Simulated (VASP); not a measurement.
# MnIr (R-3m) in VASP: single point with r2SCAN

Aim: the single point of MnIr with r2SCAN.

Everything below comes from runs of VASP 6.6.1. Logs are shortened: lines on timing, memory, paths and dates and some standing lists are left out, and cuts for length are marked.

**1. The cell of the first run**

It takes space group R-3m (No. 166, trigonal). The conventional cell has a = 2.649 Å, b = 2.649 Å, c = 12.720 Å, α = 90.00°, β = 90.00°, γ = 120.00°. Mn (site symmetry -3m) has 6 Ir at 2.61 Å and 6 Mn at 2.65 Å within 3.4 Å. Ir (site symmetry -3m) has 6 Mn at 2.61 Å and 6 Ir at 2.65 Å within 3.4 Å.

**2. Single point, r2SCAN, collinear spin, ferromagnetic start**

POSCAR

```
MnIr
1.0
    1.3245967100      0.7647562700      4.2398614200
   -1.3245967100      0.7647562700      4.2398614200
    0.0000000000     -1.5295125300      4.2398614200
Mn Ir
1 1
Direct
    0.4999999989      0.4999999989      0.5000000022
    0.0000000000      0.0000000000      0.0000000000
```

INCAR.step1

```
SYSTEM = MnIr
PREC = Accurate
ENCUT = 520
ISMEAR = -1
SIGMA = 0.1
LREAL = .FALSE.
LASPH = .TRUE.
NELM = 150
ISPIN = 2
MAGMOM = 5.2 0
LMAXMIX = 4
NBANDS = 22
GGA = PE
ALGO = Normal
EDIFF = 1E-4
LWAVE = .TRUE.
LCHARG = .FALSE.
```

INCAR.step2

```
SYSTEM = MnIr
PREC = Accurate
ENCUT = 520
EDIFF = 1E-6
ISMEAR = -1
SIGMA = 0.1
LREAL = .FALSE.
LASPH = .TRUE.
NELM = 150
ALGO = Normal
ISIF = 2
LWAVE = .FALSE.
LCHARG = .TRUE.
ISPIN = 2
MAGMOM = 5.2 0
LORBIT = 11
LMAXMIX = 4
METAGGA = R2SCAN
LMIXTAU = .TRUE.
LELF = .TRUE.
LVHAR = .TRUE.
NBANDS = 22
ISTART = 1
```

KPOINTS

```
regular mesh
0
G
  10 10 10
  0 0 0
```

Potentials or basis: VASP PAW PBE potentials, release 64 (Mn_pv, Ir).

Launch:

```bash
$ cat potpaw_PBE.64/Mn_pv/POTCAR potpaw_PBE.64/Ir/POTCAR > POTCAR
$ cp INCAR.step1 INCAR
$ mpirun -np 1 vasp_std > vasp.out
$ cp INCAR.step2 INCAR
$ mpirun -np 1 vasp_std > vasp.out
```

OUTCAR:

```text
SYSTEM = MnIr
   PREC = Accurate
   ENCUT = 520
   EDIFF = 1E-6
   ISMEAR = -1
   LREAL = .FALSE.
   LASPH = .TRUE.
   NELM = 150
   ISIF = 2
   ISPIN = 2
   LORBIT = 11
   METAGGA = R2SCAN
   ISTART = 1

 ion  position               nearest neighbor table
   1  0.500  0.500  0.500-   2 2.61   2 2.61   2 2.61   2 2.61   2 2.61   2 2.61
   2  0.000  0.000  0.000-   1 2.61   1 2.61   1 2.61   1 2.61   1 2.61   1 2.61

  LATTYP: Found a trigonal (rhomboedric) cell.
 ALAT       =     4.5073088931
 COS(alpha) =     0.8272720194

  Lattice vectors:

 A1 = (   1.3245967100,   0.7647562700,   4.2398614200)
 A2 = (  -1.3245967100,   0.7647562700,   4.2398614200)
 A3 = (   0.0000000000,  -1.5295125300,   4.2398614200)

Analysis of symmetry for initial positions (statically):
=====================================================================
 Subroutine PRICEL returns:
 Original cell was already a primitive cell.

 Routine SETGRP: Setting up the symmetry group for a
 trigonal (rhombohedral) supercell.

 Subroutine GETGRP returns: Found 12 space group operations
 (whereof 12 operations were pure point group operations)
 out of a pool of 12 trial point group operations.

The static configuration has the point symmetry D_3d.

Analysis of symmetry for dynamics (positions and initial velocities):
=====================================================================
 Subroutine PRICEL returns:
 Original cell was already a primitive cell.

 Routine SETGRP: Setting up the symmetry group for a
 trigonal (rhombohedral) supercell.

 Subroutine GETGRP returns: Found 12 space group operations
 (whereof 12 operations were pure point group operations)
 out of a pool of 12 trial point group operations.

The dynamic configuration has the point symmetry D_3d.

Analysis of structural, dynamic, and magnetic symmetry:
=====================================================================
 Subroutine PRICEL returns:
 Original cell was already a primitive cell.

 Routine SETGRP: Setting up the symmetry group for a
 trigonal (rhombohedral) supercell.

 Subroutine GETGRP returns: Found 12 space group operations
 (whereof 12 operations were pure point group operations)
 out of a pool of 12 trial point group operations.

The overall configuration has the point symmetry D_3d.

 Subroutine INISYM returns: Found 12 space group operations
 (whereof 12 operations are pure point group operations),
 and found     1 'primitive' translations

----------------------------------------------------------------------------------------

                                     Primitive cell

  volume of cell :      25.7697

  direct lattice vectors                    reciprocal lattice vectors
     1.324596710  0.764756270  4.239861420     0.377473382  0.217934359  0.078618922
    -1.324596710  0.764756270  4.239861420    -0.377473382  0.217934359  0.078618922
     0.000000000 -1.529512530  4.239861420     0.000000000 -0.435868718  0.078618922

  length of vectors
     4.507308893  4.507308893  4.507308891     0.442902330  0.442902330  0.442902330

  position of ions in fractional coordinates (direct lattice)
     0.499999999  0.499999999  0.500000002
     0.000000000  0.000000000  0.000000000

  ion indices of the primitive-cell ions
   primitive index   ion index
                 1           1
                 2           2

----------------------------------------------------------------------------------------

 KPOINTS: regular mesh

Automatic generation of k-mesh.
 Grid dimensions read from file:
 generate k-points for:   10   10   10

 Generating k-lattice:

  Cartesian coordinates                     Fractional coordinates (reciprocal lattice)
     0.037747338  0.021793436  0.007861892     0.100000000  0.000000000  0.000000000
    -0.037747338  0.021793436  0.007861892     0.000000000  0.100000000  0.000000000
     0.000000000 -0.043586872  0.007861892     0.000000000  0.000000000  0.100000000

  Length of vectors
     0.044290233  0.044290233  0.044290233

  Shift w.r.t. Gamma in fractional coordinates (k-lattice)
     0.000000000  0.000000000  0.000000000

 Subroutine IBZKPT returns following result:
 ===========================================

 Found    116 irreducible k-points:

 Following reciprocal coordinates:
            Coordinates               Weight
  0.000000  0.000000  0.000000      1.000000
  0.100000  0.000000  0.000000      6.000000
  0.200000  0.000000  0.000000      6.000000
  0.300000  0.000000  0.000000      6.000000
  0.400000  0.000000  0.000000      6.000000
  0.500000  0.000000  0.000000      3.000000
[... 16 lines left out ...]
  0.300000  0.300000 -0.000000      6.000000
  0.400000  0.300000  0.000000     12.000000
 [... further k-points ...]
   k-points           NKPTS =    116   k-points in BZ     NKDIM =    116   number of bands    NBANDS=     22
   number of dos      NEDOS =    301   number of ions     NIONS =      2
   total plane-waves  NPLWV =  46656
   dimension x,y,z NGX =    36 NGY =   36 NGZ =   36
   dimension x,y,z NGXF=    72 NGYF=   72 NGZF=   72
   ions per type =               1   1
   NGX,Y,Z   is equivalent  to a cutoff of  13.28, 13.28, 13.28 a.u.
   NGXF,Y,Z  is equivalent  to a cutoff of  26.56, 26.56, 26.56 a.u.
 SYSTEM =  MnIr
   PREC   = accura    normal or accurate (medium, high low for compatibility)
   ISTART =      1    job   : 0-new  1-cont  2-samecut
   ICHARG =      0    charge: 1-file 2-atom 10-const
   ISPIN  =      2    spin polarized calculation?
   LNONCOLLINEAR =      F non collinear calculations
   LSORBIT =      F    spin-orbit coupling
   LASPH  =      T    aspherical Exc in radial PAW
   ENCUT  =  520.0 eV  38.22 Ry    6.18 a.u.   8.38  8.38  8.38*2*pi/ulx,y,z
   NELM   =    150;   NELMIN=  2; NELMDL=  0     # of ELM steps
   EDIFF  = 0.1E-05   stopping-criterion for ELM
   LREAL  =      F    real-space projection
   EDIFFG = 0.1E-04   stopping-criterion for IOM
   NSW    =      0    number of steps for IOM
   IBRION =     -1    ionic relax: 0-MD 1-quasi-New 2-CG
   NFREE  =      0    steps in history (QN), initial steepest desc. (CG)
   ISIF   =      2    stress and relaxation
   ISYM   =      2    0-nonsym 1-usesym 2-fastsym
   POTIM  = 0.5000    time-step for ionic-motion
   TEBEG  =    0.0;   TEEND  =   0.0 temperature during run
   PSTRESS=    0.0 pullay stress
   NELECT =      22.0000    total number of electrons
   NUPDOWN=      -1.0000    fix difference up-down
   EMIN   =  10.00;   EMAX   =-10.00  energy-range for DOS
   EFERMI =   0.00;   METHOD = LEGACY
   ISMEAR =    -1;   SIGMA  =   0.10  broadening in eV -4-tet -1-fermi 0-gaus
   EFERMI_NEDOS =   21; number of points for ismear=-14 and -15
   IALGO  =     38    algorithm
   IMIX   =      4    mixing-type and parameters
     AMIX     =   0.40;   BMIX     =  1.00
     AMIX_MAG =   1.60;   BMIX_MAG =  1.00
  volume/ion in A,a.u.               =      12.88        86.95
  Fermi-wavevector in a.u.,A,eV,Ry     =   1.553028  2.934797 32.815821  2.411895
  Thomas-Fermi vector in A             =   2.657318
   LORBIT       =     11    0 simple, 1 ext, 2 COOP (PROOUT), +10 PAW based schemes
   METAGGA = R2SCAN    functional components
   LHFCALC =     F    Hartree Fock is set to
   AEXX    =    0.0000 exact exchange contribution
   IVDW    =     0    specifies the selected vdW correction
   LEPSILON=     F    determine dielectric tensor
   LRPA    =     F    only Hartree local field effects (RPA)
 spin polarized calculation
  energy-cutoff  :      520.00
  volume of cell :       25.77
 maximum number of plane-waves:       707
 NGX is ok and might be reduce to    36
   NGX = 17   NGY = 17   NGZ = 17

 number of electron      22.0000005 magnetization       3.3587466

 Free energy of the ion-electron system (eV)
  ---------------------------------------------------
  ext. energy  EPLUGINS =         0.00000000
  ---------------------------------------------------
  free energy    TOTEN  =       -67.42925724 eV

  energy without entropy =      -67.38266228  energy(sigma->0) =      -67.40595976

 E-fermi :  10.1121     XC(G=0): -14.9948

 val. band max:       10.1097577650   @ k =  -0.3000  -0.3000   0.1000
 cond. band min:      10.1137705573   @ k =  -0.3000  -0.3000   0.2000
 fundamental gap:      0.0040127923
 Fermi energy:        10.1120959092

 spin component 1

 k-point     1 :       0.0000    0.0000    0.0000
  band No.  band energies     occupation
      1     -41.8930      1.00000
      2     -41.6181      1.00000
      3     -41.6181      1.00000
      4      -0.5738      1.00000
      5       2.9131      1.00000
      6       6.1635      1.00000
[... 14 lines left out ...]
     21      33.8869      0.00000
     22      33.8869      0.00000

 k-point     2 :       0.1000    0.0000    0.0000
  band No.  band energies     occupation
      1     -41.8898      1.00000
      2     -41.6467      1.00000
      3     -41.6249      1.00000
      4      -0.1416      1.00000
      5       3.2190      1.00000
      6       5.8823      1.00000
[... 14 lines left out ...]
     21      31.8762      0.00000
     22      33.5944      0.00000

 k-point     3 :       0.2000    0.0000    0.0000
  band No.  band energies     occupation
      1     -41.8814      1.00000
      2     -41.7213      1.00000
      3     -41.6429      1.00000
      4       1.0146      1.00000
      5       3.9580      1.00000
      6       5.3489      1.00000
[... 14 lines left out ...]
     21      30.1971      0.00000
     22      32.7093      0.00000
[... 476 lines left out ...]
 k-point    23 :       0.3000    0.3000   -0.0000
  band No.  band energies     occupation
      1     -41.8699      1.00000
      2     -41.8117      1.00000
      3     -41.6647      1.00000
      4       2.2245      1.00000
      5       3.7165      1.00000
      6       4.6115      1.00000
[... 14 lines left out ...]
     21      30.8785      0.00000
     22      34.9816      0.00000

 k-point    24 :       0.4000    0.3000    0.0000
  band No.  band energies     occupation
      1     -41.8632      1.00000
      2     -41.8497      1.00000
      3     -41.6894      1.00000
      4       2.7444      1.00000
      5       3.5913      1.00000
      6       4.5147      1.00000
[... 14 lines left out ...]
     21      31.5346      0.00000
     22      33.4759      0.00000

 [... further k-points ...]

 spin component 2

 k-point     1 :       0.0000    0.0000    0.0000
  band No.  band energies     occupation
      1     -37.2492      1.00000
      2     -36.9156      1.00000
      3     -36.9156      1.00000
      4      -0.5002      1.00000
      5       3.3342      1.00000
      6       6.6025      1.00000
[... 14 lines left out ...]
     21      34.0430      0.00000
     22      34.0430      0.00000

 k-point     2 :       0.1000    0.0000    0.0000
  band No.  band energies     occupation
      1     -37.2450      1.00000
      2     -36.9503      1.00000
      3     -36.9236      1.00000
      4      -0.0603      1.00000
      5       3.6369      1.00000
      6       6.3093      1.00000
[... 14 lines left out ...]
     21      32.3378      0.00000
     22      33.9036      0.00000

 k-point     3 :       0.2000    0.0000    0.0000
  band No.  band energies     occupation
      1     -37.2342      1.00000
      2     -37.0405      1.00000
      3     -36.9446      1.00000
      4       1.1182      1.00000
      5       4.3259      1.00000
      6       5.8696      1.00000
[... 14 lines left out ...]
     21      31.3325      0.00000
     22      33.3506      0.00000
[... 476 lines left out ...]
 k-point    23 :       0.3000    0.3000   -0.0000
  band No.  band energies     occupation
      1     -37.2192      1.00000
      2     -37.1491      1.00000
      3     -36.9698      1.00000
      4       2.4283      1.00000
      5       4.2536      1.00000
      6       5.1068      1.00000
[... 14 lines left out ...]
     21      31.9259      0.00000
     22      36.1395      0.00000

 k-point    24 :       0.4000    0.3000    0.0000
  band No.  band energies     occupation
      1     -37.2104      1.00000
      2     -37.1945      1.00000
      3     -36.9992      1.00000
      4       3.0179      1.00000
      5       4.1576      1.00000
      6       5.0935      1.00000
[... 14 lines left out ...]
     21      32.3754      0.00000
     22      34.3783      0.00000

 [... further k-points ...]

------------------------ aborting loop because EDIFF is reached ----------------------------------------

  FORCE on cell =-STRESS in cart. coord.  units (eV):
  Direction    XX          YY          ZZ          XY          YZ          ZX
  --------------------------------------------------------------------------------------
  -------------------------------------------------------------------------------------
  Total        5.0806722      5.0806722      1.5138015      0.0000000      0.0000000      0.0000000
  in kB      315.8800022    315.8800019     94.1173951      0.0000000      0.0000001      0.0000000
  external PRESSURE =     241.9591331 kB  Pullay stress =       0.0000000 kB

 VOLUME and BASIS-vectors are now :
 -----------------------------------------------------------------------------
  energy-cutoff  :      520.00
  volume of cell :       25.77
      direct lattice vectors                 reciprocal lattice vectors
     1.324596710  0.764756270  4.239861420     0.377473382  0.217934359  0.078618922
    -1.324596710  0.764756270  4.239861420    -0.377473382  0.217934359  0.078618922
     0.000000000 -1.529512530  4.239861420     0.000000000 -0.435868718  0.078618922

 POSITION                                       TOTAL-FORCE (eV/Angst)
 -----------------------------------------------------------------------------------
      0.00000     -0.00000      6.35979         0.000000     -0.000000     -0.000000
      0.00000      0.00000      0.00000        -0.000000      0.000000      0.000000
 -----------------------------------------------------------------------------------
    total drift:                                0.000000      0.000003     -0.000000

  FREE ENERGIE OF THE ION-ELECTRON SYSTEM (eV)
  ---------------------------------------------------
  free  energy   TOTEN  =       -67.4292572437 eV

  energy  without entropy=      -67.3826622831  energy(sigma->0) =      -67.40595976

 total charge

# of ion       s       p       d       tot
------------------------------------------
    1        0.391   6.348   5.025  11.764
    2        0.748   0.796   7.088   8.632
--------------------------------------------------
tot          1.139   7.144  12.113  20.396

 magnetization (x)

# of ion       s       p       d       tot
------------------------------------------
    1       -0.002   0.013   3.290   3.302
    2       -0.020  -0.042   0.032  -0.030
--------------------------------------------------
tot         -0.022  -0.028   3.322   3.272
```

It took 86 min on 1 thread of AMD EPYC 7R43 (Zen 3), shared host; peak memory 0.33 GiB.

What came out:

| Quantity | Value |
| --- | --- |
| Free energy | -67.4293 eV |
| Pressure | 24.2 GPa |
| Net moment | 3.36 μB per cell |
| Site moments | Mn +3.30; Ir -0.03 μB |
| Valence electrons inside the program's atomic spheres | Mn 11.76; Ir 8.63 |

Caveat: the cell stands under pressure; the PAW data sets were made with another functional, which shifts forces and pressure a little; spin-orbit coupling is left out, which moves the levels of the heavy elements.
